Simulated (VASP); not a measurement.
# Converging a slab model of a single sheet of MoS2, part 2 of 4

Aim: find which settings matter for a slab model of a single sheet of MoS2, and what they cost.

VASP 6.6.1, plane waves and PAW; the level of theory is named at each step.

So far, highest filled level below the vacuum (eV): step 2 (the base run) 5.96; step 3 (another mesh, mesh points along a 3, k-mesh 3×3×1) 5.89.

## (4) Another mesh, mesh points along a 6, k-mesh 6×6×1

Level of this step: PBEsol, no spin polarisation; plane waves and PAW (S, Mo) (VASP).

Contents of INCAR:

```
SYSTEM = MoS2
PREC = Normal
ENCUT = 350
EDIFF = 1E-06
NELM = 120
ISMEAR = 0
SIGMA = 0.05
LREAL = .FALSE.
ALGO = Normal
GGA = PS
NBANDS = 15
LORBIT = 11
LWAVE = .FALSE.
LCHARG = .FALSE.
KPAR = 4
IDIPOL = 3
LDIPOL = .TRUE.
DIPOL = 0.5 0.5 0.5
LVHAR = .TRUE.
LVACPOTAV = .TRUE.
```

Contents of POSCAR:

```
MoS2
1.0
    3.1690000000      0.0000000000      0.0000000000
   -1.5845000000      2.7444345050      0.0000000000
    0.0000000000      0.0000000000     18.1302960000
S Mo
2 1
Direct
    0.6666666670      0.3333333330      0.5863277690
    0.6666666670      0.3333333330      0.4136722310
    0.3333333330      0.6666666670      0.5000000000
```

Contents of KPOINTS:

```
Automatic mesh
0
Gamma
6 6 1
0 0 0
```

The projector-augmented-wave data sets are S and Mo (PBE family, release 64).

Launch:

```
$ mpirun -np 4 vasp_std
```

What it wrote:

```text
[banner, memory and clock lines left out]
running    4 mpi-ranks, on    1 nodes
[...]
[... a notice as in an earlier step ...]

 LDA part: xc-table for (Slater+PW92), standard interpolation
 POSCAR, INCAR and KPOINTS ok, starting setup
[...]
entering main loop
       N       E                     dE             d eps       ncg     rms          rms(c)
DAV:   1     0.100450786866E+03    0.10045E+03   -0.52904E+03   210   0.660E+02
DAV:   2    -0.138474744137E+02   -0.11430E+03   -0.10274E+03   296   0.167E+02
DAV:   3    -0.246947316020E+02   -0.10847E+02   -0.10694E+02   280   0.605E+01
DAV:   4    -0.249224982825E+02   -0.22777E+00   -0.22750E+00   274   0.102E+01
[...]
DAV:  20    -0.233596148653E+02   -0.59904E-05   -0.26459E-07   210   0.288E-03    0.664E-04
DAV:  21    -0.233596167866E+02   -0.19213E-05   -0.10018E-07   196   0.131E-03    0.471E-04
DAV:  22    -0.233596171809E+02   -0.39438E-06   -0.15998E-08   189   0.605E-04
 [... a notice as in an earlier step ...]

   1 F= -.23359617E+02 E0= -.23359617E+02  d E =-.702586E-14
```

Wall time 2.6 s (4 MPI ranks of Intel Xeon 6975P-C (Granite Rapids), shared host); peak memory 0.55 GiB.

OUTCAR, selected parts (step 4):

```text
  Total       -1.1886933     -1.1886933     -0.9143009      0.0000000      0.0000000     -0.0000000
  in kB      -12.0781497    -12.0781497     -9.2900856      0.0000000      0.0000000     -0.0000000
  external PRESSURE =     -11.1487950 kB  Pullay stress =       0.0000000 kB

 POSITION                                       TOTAL-FORCE (eV/Angst)
 -----------------------------------------------------------------------------------
      1.58450      0.91481     10.63030        -0.000000      0.000000     -0.270832
      1.58450      0.91481      7.50000        -0.000000     -0.000000      0.270832
     -0.00000      1.82962      9.06515         0.000000      0.000000      0.000000
 -----------------------------------------------------------------------------------
    total drift:                               -0.000002      0.000001      0.000000

  FREE ENERGIE OF THE ION-ELECTRON SYSTEM (eV)
  ---------------------------------------------------
  free  energy   TOTEN  =       -23.3596171809 eV

  energy  without entropy=      -23.3596171809  energy(sigma->0) =      -23.35961718

[... 1 part as in an earlier step ...]

[... 2 further parts left out ...]
[key lines of the parts left out:]
E-fermi :  -1.9619
```

Against the base run its depth below the vacuum changes by -0.00 eV and the energy by +0.4 meV an atom.

## (5) Another mesh, mesh points along a 12, k-mesh 12×12×1

INCAR is that of step 4.

POSCAR is that of step 4.

Contents of KPOINTS:

```
Automatic mesh
0
Gamma
12 12 1
0 0 0
```

Launch:

```
$ mpirun -np 4 vasp_std
```

What it wrote:

```text
[... set-up lines as in an earlier step ...]
 entering main loop
       N       E                     dE             d eps       ncg     rms          rms(c)
DAV:   1     0.101255253894E+03    0.10126E+03   -0.53189E+03   570   0.663E+02
DAV:   2    -0.146924460885E+02   -0.11595E+03   -0.10852E+03   879   0.163E+02
DAV:   3    -0.247346137404E+02   -0.10042E+02   -0.99267E+01   773   0.581E+01
DAV:   4    -0.249260743352E+02   -0.19146E+00   -0.19110E+00   697   0.945E+00
[...]
DAV:  20    -0.233608838235E+02   -0.61474E-05   -0.27627E-07   565   0.296E-03    0.614E-04
DAV:  21    -0.233608858480E+02   -0.20246E-05   -0.10565E-07   565   0.139E-03    0.533E-04
DAV:  22    -0.233608863456E+02   -0.49760E-06   -0.20845E-08   530   0.683E-04
 [... a notice as in an earlier step ...]

   1 F= -.23360886E+02 E0= -.23360886E+02  d E =-.292471E-12
```

It took 3.8 s on 4 MPI ranks; peak memory 0.62 GiB; 13 s of CPU time.

From OUTCAR (step 5):

```text
  Total       -1.1876753     -1.1876753     -0.9259557     -0.0000000     -0.0000000      0.0000000
  in kB      -12.0678055    -12.0678055     -9.4085084     -0.0000000     -0.0000000      0.0000000
  external PRESSURE =     -11.1813731 kB  Pullay stress =       0.0000000 kB

 POSITION                                       TOTAL-FORCE (eV/Angst)
 -----------------------------------------------------------------------------------
      1.58450      0.91481     10.63030        -0.000000     -0.000000     -0.274538
      1.58450      0.91481      7.50000        -0.000000      0.000000      0.274538
     -0.00000      1.82962      9.06515         0.000000      0.000000      0.000000
 -----------------------------------------------------------------------------------
    total drift:                               -0.000002      0.000001      0.000000

  FREE ENERGIE OF THE ION-ELECTRON SYSTEM (eV)
  ---------------------------------------------------
  free  energy   TOTEN  =       -23.3608863456 eV

  energy  without entropy=      -23.3608863456  energy(sigma->0) =      -23.36088635

[... 1 part as in an earlier step ...]

[... 2 further parts left out ...]
[key lines of the parts left out:]
E-fermi :  -1.9902
```

Against the base run its depth below the vacuum changes by +0.00 eV and the energy by +0.0 meV an atom.

## (6) The series together

Times are for 4 MPI ranks of Intel Xeon 6975P-C (Granite Rapids), shared host. Results by setting:

```csv
no.,mesh points along a,highest filled level below the vacuum (eV),energy at zero smearing (eV),time,memory (GiB)
1,3,5.890,-23.40,1.6 s,0.41
2,6,5.961,-23.36,2.6 s,0.55
3,12,5.963,-23.36,3.8 s,0.62
```

## (7) Another vacuum, vacuum width 5

Too little vacuum lets the faces of neighbouring images overlap, and too much only costs plane waves.

INCAR is that of step 5.

Contents of POSCAR:

```
MoS2
1.0
    3.1690000000      0.0000000000      0.0000000000
   -1.5845000000      2.7444345050      0.0000000000
    0.0000000000      0.0000000000      8.1302960100
S Mo
2 1
Direct
    0.6666666670      0.3333333330      0.6925081206
    0.6666666670      0.3333333330      0.3074918794
    0.3333333330      0.6666666670      0.5000000000
```

Contents of KPOINTS:

```
Automatic mesh
0
Gamma
9 9 1
0 0 0
```

Launch:

```
$ mpirun -np 4 vasp_std
```

What it wrote:

```text
[... set-up lines as in an earlier step ...]
 entering main loop
       N       E                     dE             d eps       ncg     rms          rms(c)
DAV:   1     0.678291129450E+02    0.67829E+02   -0.63678E+03   376   0.749E+02
DAV:   2    -0.201672228306E+02   -0.87996E+02   -0.83130E+02   502   0.180E+02
DAV:   3    -0.248287657212E+02   -0.46615E+01   -0.46343E+01   444   0.453E+01
DAV:   4    -0.249037764333E+02   -0.75011E-01   -0.74988E-01   479   0.636E+00
DAV:   5    -0.249059007580E+02   -0.21243E-02   -0.21243E-02   472   0.103E+00    0.259E+01
DAV:   6    -0.237378773808E+02    0.11680E+01   -0.44624E+00   437   0.161E+01    0.854E+00
DAV:   7    -0.234955752383E+02    0.24230E+00   -0.19736E+00   438   0.125E+01    0.718E+00
DAV:   8    -0.233289984187E+02    0.16658E+00   -0.27902E-01   444   0.463E+00    0.114E+00
DAV:   9    -0.233293506654E+02   -0.35225E-03   -0.38318E-02   458   0.137E+00    0.387E-01
DAV:  10    -0.233286725230E+02    0.67814E-03   -0.44186E-03   395   0.519E-01    0.123E-01
DAV:  11    -0.233289843178E+02   -0.31179E-03   -0.47148E-04   409   0.196E-01    0.574E-02
DAV:  12    -0.233292703666E+02   -0.28605E-03   -0.37093E-04   374   0.118E-01    0.383E-02
DAV:  13    -0.233293035142E+02   -0.33148E-04   -0.54556E-05   395   0.556E-02    0.239E-02
DAV:  14    -0.233293072267E+02   -0.37125E-05   -0.76052E-06   451   0.247E-02    0.120E-02
DAV:  15    -0.233293071774E+02    0.49330E-07   -0.17371E-06   357   0.112E-02
 -----------------------------------------------------------------------------
|                                                                             |
|           W    W    AA    RRRRR   N    N  II  N    N   GGGG   !!!           |
|           W    W   A  A   R    R  NN   N  II  NN   N  G    G  !!!           |
|           W    W  A    A  R    R  N N  N  II  N N  N  G       !!!           |
|           W WW W  AAAAAA  RRRRR   N  N N  II  N  N N  G  GGG   !            |
|           WW  WW  A    A  R   R   N   NN  II  N   NN  G    G                |
|           W    W  A    A  R    R  N    N  II  N    N   GGGG   !!!           |
|                                                                             |
|     The minimum charge density times volume of the cell along the axis      |
|     of the dipole correction is larger 1E-1, which could mean that your     |
|     workfunction is not accurate as there is no field free region in        |
|     your cell. Please consider either increasing the size of your cell      |
|     along the dipole correction (vacuum dimension) or perhaps               |
|     increasing the precision of your calculation.                           |
|                                                                             |
 -----------------------------------------------------------------------------

 [... a notice as in an earlier step ...]

   1 F= -.23329307E+02 E0= -.23329307E+02  d E =-.948582E-11
 -----------------------------------------------------------------------------
|                                                                             |
|           W    W    AA    RRRRR   N    N  II  N    N   GGGG   !!!           |
|           W    W   A  A   R    R  NN   N  II  NN   N  G    G  !!!           |
|           W    W  A    A  R    R  N N  N  II  N N  N  G       !!!           |
|           W WW W  AAAAAA  RRRRR   N  N N  II  N  N N  G  GGG   !            |
|           WW  WW  A    A  R   R   N   NN  II  N   NN  G    G                |
|           W    W  A    A  R    R  N    N  II  N    N   GGGG   !!!           |
|                                                                             |
|     The minimum charge density times volume of the cell along the axis      |
|     of the dipole correction is larger 1E-1, which could mean that your     |
|     workfunction is not accurate as there is no field free region in        |
|     your cell. Please consider either increasing the size of your cell      |
|     along the dipole correction (vacuum dimension) or perhaps               |
|     increasing the precision of your calculation.                           |
|                                                                             |
 -----------------------------------------------------------------------------

 [... a notice as in an earlier step ...]
```

It took 1.6 s on 4 MPI ranks; peak memory 0.51 GiB.

Parts of OUTCAR (step 7):

```text
   ENCUT  =  350.0 eV  25.72 Ry    5.07 a.u.   4.83  4.83 12.40*2*pi/ulx,y,z

   NELECT =      18.0000    total number of electrons

 dipolmoment           0.000000      0.000000     -0.000000 electrons x Angstroem

 E-fermi :   2.6137

 k-point     1 :       0.0000    0.0000    0.0000
  band No.  band energies     occupation
    ...
      5      -0.1802      2.00000
      6       0.7526      2.00000
      7       0.9581      2.00000
      8       0.9581      2.00000
      9       2.2574      2.00000
     10       5.2488      0.00000
     11       5.2488      0.00000
     12       5.4817      0.00000
     13       5.4817      0.00000
     14       8.0556      0.00000
    ...

  Total       -1.2786677     -1.2786677     -0.5444236      0.0000000      0.0000000      0.0000000
  in kB      -28.9725560    -28.9725560    -12.3357644      0.0000000      0.0000000      0.0000000
  external PRESSURE =     -23.4269588 kB  Pullay stress =       0.0000000 kB

 POSITION                                       TOTAL-FORCE (eV/Angst)
 -----------------------------------------------------------------------------------
      1.58450      0.91481      5.63030        -0.000000      0.000000     -0.277632
      1.58450      0.91481      2.50000         0.000000     -0.000000      0.277632
     -0.00000      1.82962      4.06515        -0.000000     -0.000000     -0.000000
 -----------------------------------------------------------------------------------
    total drift:                               -0.000003      0.000002      0.000000

  FREE ENERGIE OF THE ION-ELECTRON SYSTEM (eV)
  ---------------------------------------------------
  free  energy   TOTEN  =       -23.3293071774 eV

  energy  without entropy=      -23.3293071774  energy(sigma->0) =      -23.32930718

[... 2 parts as in an earlier step ...]

[... 14 further parts left out ...]
```

This step gave:

```
electronic cycles              : 15
free energy (TOTEN)            : -23.33 eV
Fermi energy                   : 2.614 eV
gap on the k-mesh              : 1.733 eV
least direct gap on the k-mesh : 1.733 eV
```

Force by atom:

```csv
atom,x (eV/Å),y (eV/Å),z (eV/Å),size
S1,0.000,0.000,-0.278,0.278
S2,0.000,0.000,0.278,0.278
Mo3,0.000,0.000,0.000,0.000
```

The program found no flat vacuum in this gap and printed no vacuum level, so no level below the vacuum can be given.

## (8) Another vacuum, vacuum width 8

INCAR is that of step 7.

Contents of POSCAR:

```
MoS2
1.0
    3.1690000000      0.0000000000      0.0000000000
   -1.5845000000      2.7444345050      0.0000000000
    0.0000000000      0.0000000000     11.1302960100
S Mo
2 1
Direct
    0.6666666670      0.3333333330      0.6406205193
    0.6666666670      0.3333333330      0.3593794807
    0.3333333330      0.6666666670      0.5000000000
```

KPOINTS is that of step 7.

Launch:

```
$ mpirun -np 4 vasp_std
```

What it wrote:

```text
[... set-up lines as in an earlier step ...]
 entering main loop
       N       E                     dE             d eps       ncg     rms          rms(c)
DAV:   1     0.835950882083E+02    0.83595E+02   -0.59052E+03   360   0.711E+02
DAV:   2    -0.175521741444E+02   -0.10115E+03   -0.94288E+02   494   0.178E+02
DAV:   3    -0.247860660019E+02   -0.72339E+01   -0.71617E+01   451   0.536E+01
DAV:   4    -0.249277681059E+02   -0.14170E+00   -0.14164E+00   458   0.843E+00
[...]
DAV:  15    -0.233610515408E+02   -0.41372E-05   -0.36777E-05   402   0.501E-02    0.111E-02
DAV:  16    -0.233610543389E+02   -0.27981E-05   -0.62842E-06   402   0.158E-02    0.501E-03
DAV:  17    -0.233610552564E+02   -0.91748E-06   -0.36103E-07   369   0.393E-03
 [... a notice as in an earlier step ...]

   1 F= -.23361055E+02 E0= -.23361055E+02  d E =-.212650E-10
```

The job ended after 2 s (4 MPI ranks; peak memory 0.51 GiB; 5.3 s of CPU time).

OUTCAR, selected parts (step 8):

```text
  Total       -1.1904136     -1.1904136     -0.9205218      0.0000000      0.0000000      0.0000000
  in kB      -19.7027407    -19.7027407    -15.2357151      0.0000000      0.0000000      0.0000000
  external PRESSURE =     -18.2137322 kB  Pullay stress =       0.0000000 kB

 POSITION                                       TOTAL-FORCE (eV/Angst)
 -----------------------------------------------------------------------------------
      1.58450      0.91481      7.13030        -0.000000     -0.000000     -0.273400
      1.58450      0.91481      4.00000         0.000000     -0.000000      0.273400
     -0.00000      1.82962      5.56515        -0.000000      0.000000      0.000000
 -----------------------------------------------------------------------------------
    total drift:                               -0.000003      0.000002      0.000000

  FREE ENERGIE OF THE ION-ELECTRON SYSTEM (eV)
  ---------------------------------------------------
  free  energy   TOTEN  =       -23.3610552564 eV

  energy  without entropy=      -23.3610552563  energy(sigma->0) =      -23.36105526

[... 1 part as in an earlier step ...]

[... 2 further parts left out ...]
[key lines of the parts left out:]
E-fermi :   0.3452
```

Against the base run its depth below the vacuum changes by -0.02 eV and the energy by -0.0 meV an atom.

## (9) Another vacuum, vacuum width 24

INCAR is that of step 8.

Contents of POSCAR:

```
MoS2
1.0
    3.1690000000      0.0000000000      0.0000000000
   -1.5845000000      2.7444345050      0.0000000000
    0.0000000000      0.0000000000     27.1302960100
S Mo
2 1
Direct
    0.6666666670      0.3333333330      0.5576900453
    0.6666666670      0.3333333330      0.4423099547
    0.3333333330      0.6666666670      0.5000000000
```

KPOINTS is that of step 8.

Launch:

```
$ mpirun -np 4 vasp_std
```

What it wrote:

```text
[... set-up lines as in an earlier step ...]
 entering main loop
       N       E                     dE             d eps       ncg     rms          rms(c)
DAV:   1     0.119250165891E+03    0.11925E+03   -0.50467E+03   360   0.635E+02
DAV:   2    -0.117574521731E+02   -0.13101E+03   -0.12219E+03   629   0.152E+02
DAV:   3    -0.246968420775E+02   -0.12939E+02   -0.12805E+02   486   0.611E+01
DAV:   4    -0.249253005987E+02   -0.22846E+00   -0.22768E+00   451   0.101E+01
[...]
DAV:  22    -0.233606570379E+02   -0.45289E-05   -0.22057E-07   341   0.245E-03    0.143E-03
DAV:  23    -0.233606583194E+02   -0.12815E-05   -0.75502E-08   411   0.185E-03    0.100E-03
DAV:  24    -0.233606585549E+02   -0.23548E-06   -0.12905E-08   348   0.688E-04
 [... a notice as in an earlier step ...]

   1 F= -.23360659E+02 E0= -.23360659E+02  d E =-.476247E-17
```

It took 4.6 s on 4 MPI ranks; peak memory 0.71 GiB; 16 s of CPU time.

OUTCAR, selected parts (step 9):

```text
  Total       -1.1878862     -1.1878862     -0.9247308      0.0000000     -0.0000000     -0.0000000
  in kB       -8.0659549     -8.0659549     -6.2790836      0.0000000     -0.0000000     -0.0000000
  external PRESSURE =      -7.4703311 kB  Pullay stress =       0.0000000 kB

 POSITION                                       TOTAL-FORCE (eV/Angst)
 -----------------------------------------------------------------------------------
      1.58450      0.91481     15.13030        -0.000000      0.000000     -0.274475
      1.58450      0.91481     12.00000         0.000000     -0.000000      0.274475
     -0.00000      1.82962     13.56515         0.000000      0.000000      0.000000
 -----------------------------------------------------------------------------------
    total drift:                               -0.000002      0.000001     -0.000000

  FREE ENERGIE OF THE ION-ELECTRON SYSTEM (eV)
  ---------------------------------------------------
  free  energy   TOTEN  =       -23.3606585549 eV

  energy  without entropy=      -23.3606585549  energy(sigma->0) =      -23.36065855

[... 1 part as in an earlier step ...]

[... 2 further parts left out ...]
[key lines of the parts left out:]
E-fermi :  -3.1766
```

Against the base run its depth below the vacuum changes by +0.00 eV and the energy by +0.1 meV an atom.

## (10) Comparing the runs

Times are for 4 MPI ranks of Intel Xeon 6975P-C (Granite Rapids), shared host. Results by setting:

```csv
no.,vacuum width,electronic cycles,free energy (TOTEN) (eV),pressure (GPa),VBM (eV),CBM (eV),time,memory (GiB)
1,5,15,-23.33,-2.343,2.401,4.134,1.6 s,0.51
2,8,17,-23.36,-1.821,0.1372,1.865,2 s,0.51
3,24,24,-23.36,-0.7470,-3.462,-1.734,4.6 s,0.71
```

(Continued in part 3 of 4.)

[Lines on the potential files, build, host, timing and source positions are cut from VASP's logs without a mark.]

[Logs are printed without paths, hosts, clocks, repeated set-up lines and the standing remarks that a program may print on its own settings, such as how far it seeks lower states.]

[Hosts, paths, dates, database ids (printed as entryN), source tags and the programs' standing remarks are cut or masked in the printed files.]

[Runs that stopped without an error message from VASP are left out.]

[In band tables of VASP the shares of atoms and orbitals are scaled to a sum of 1 inside the atoms' spheres.]
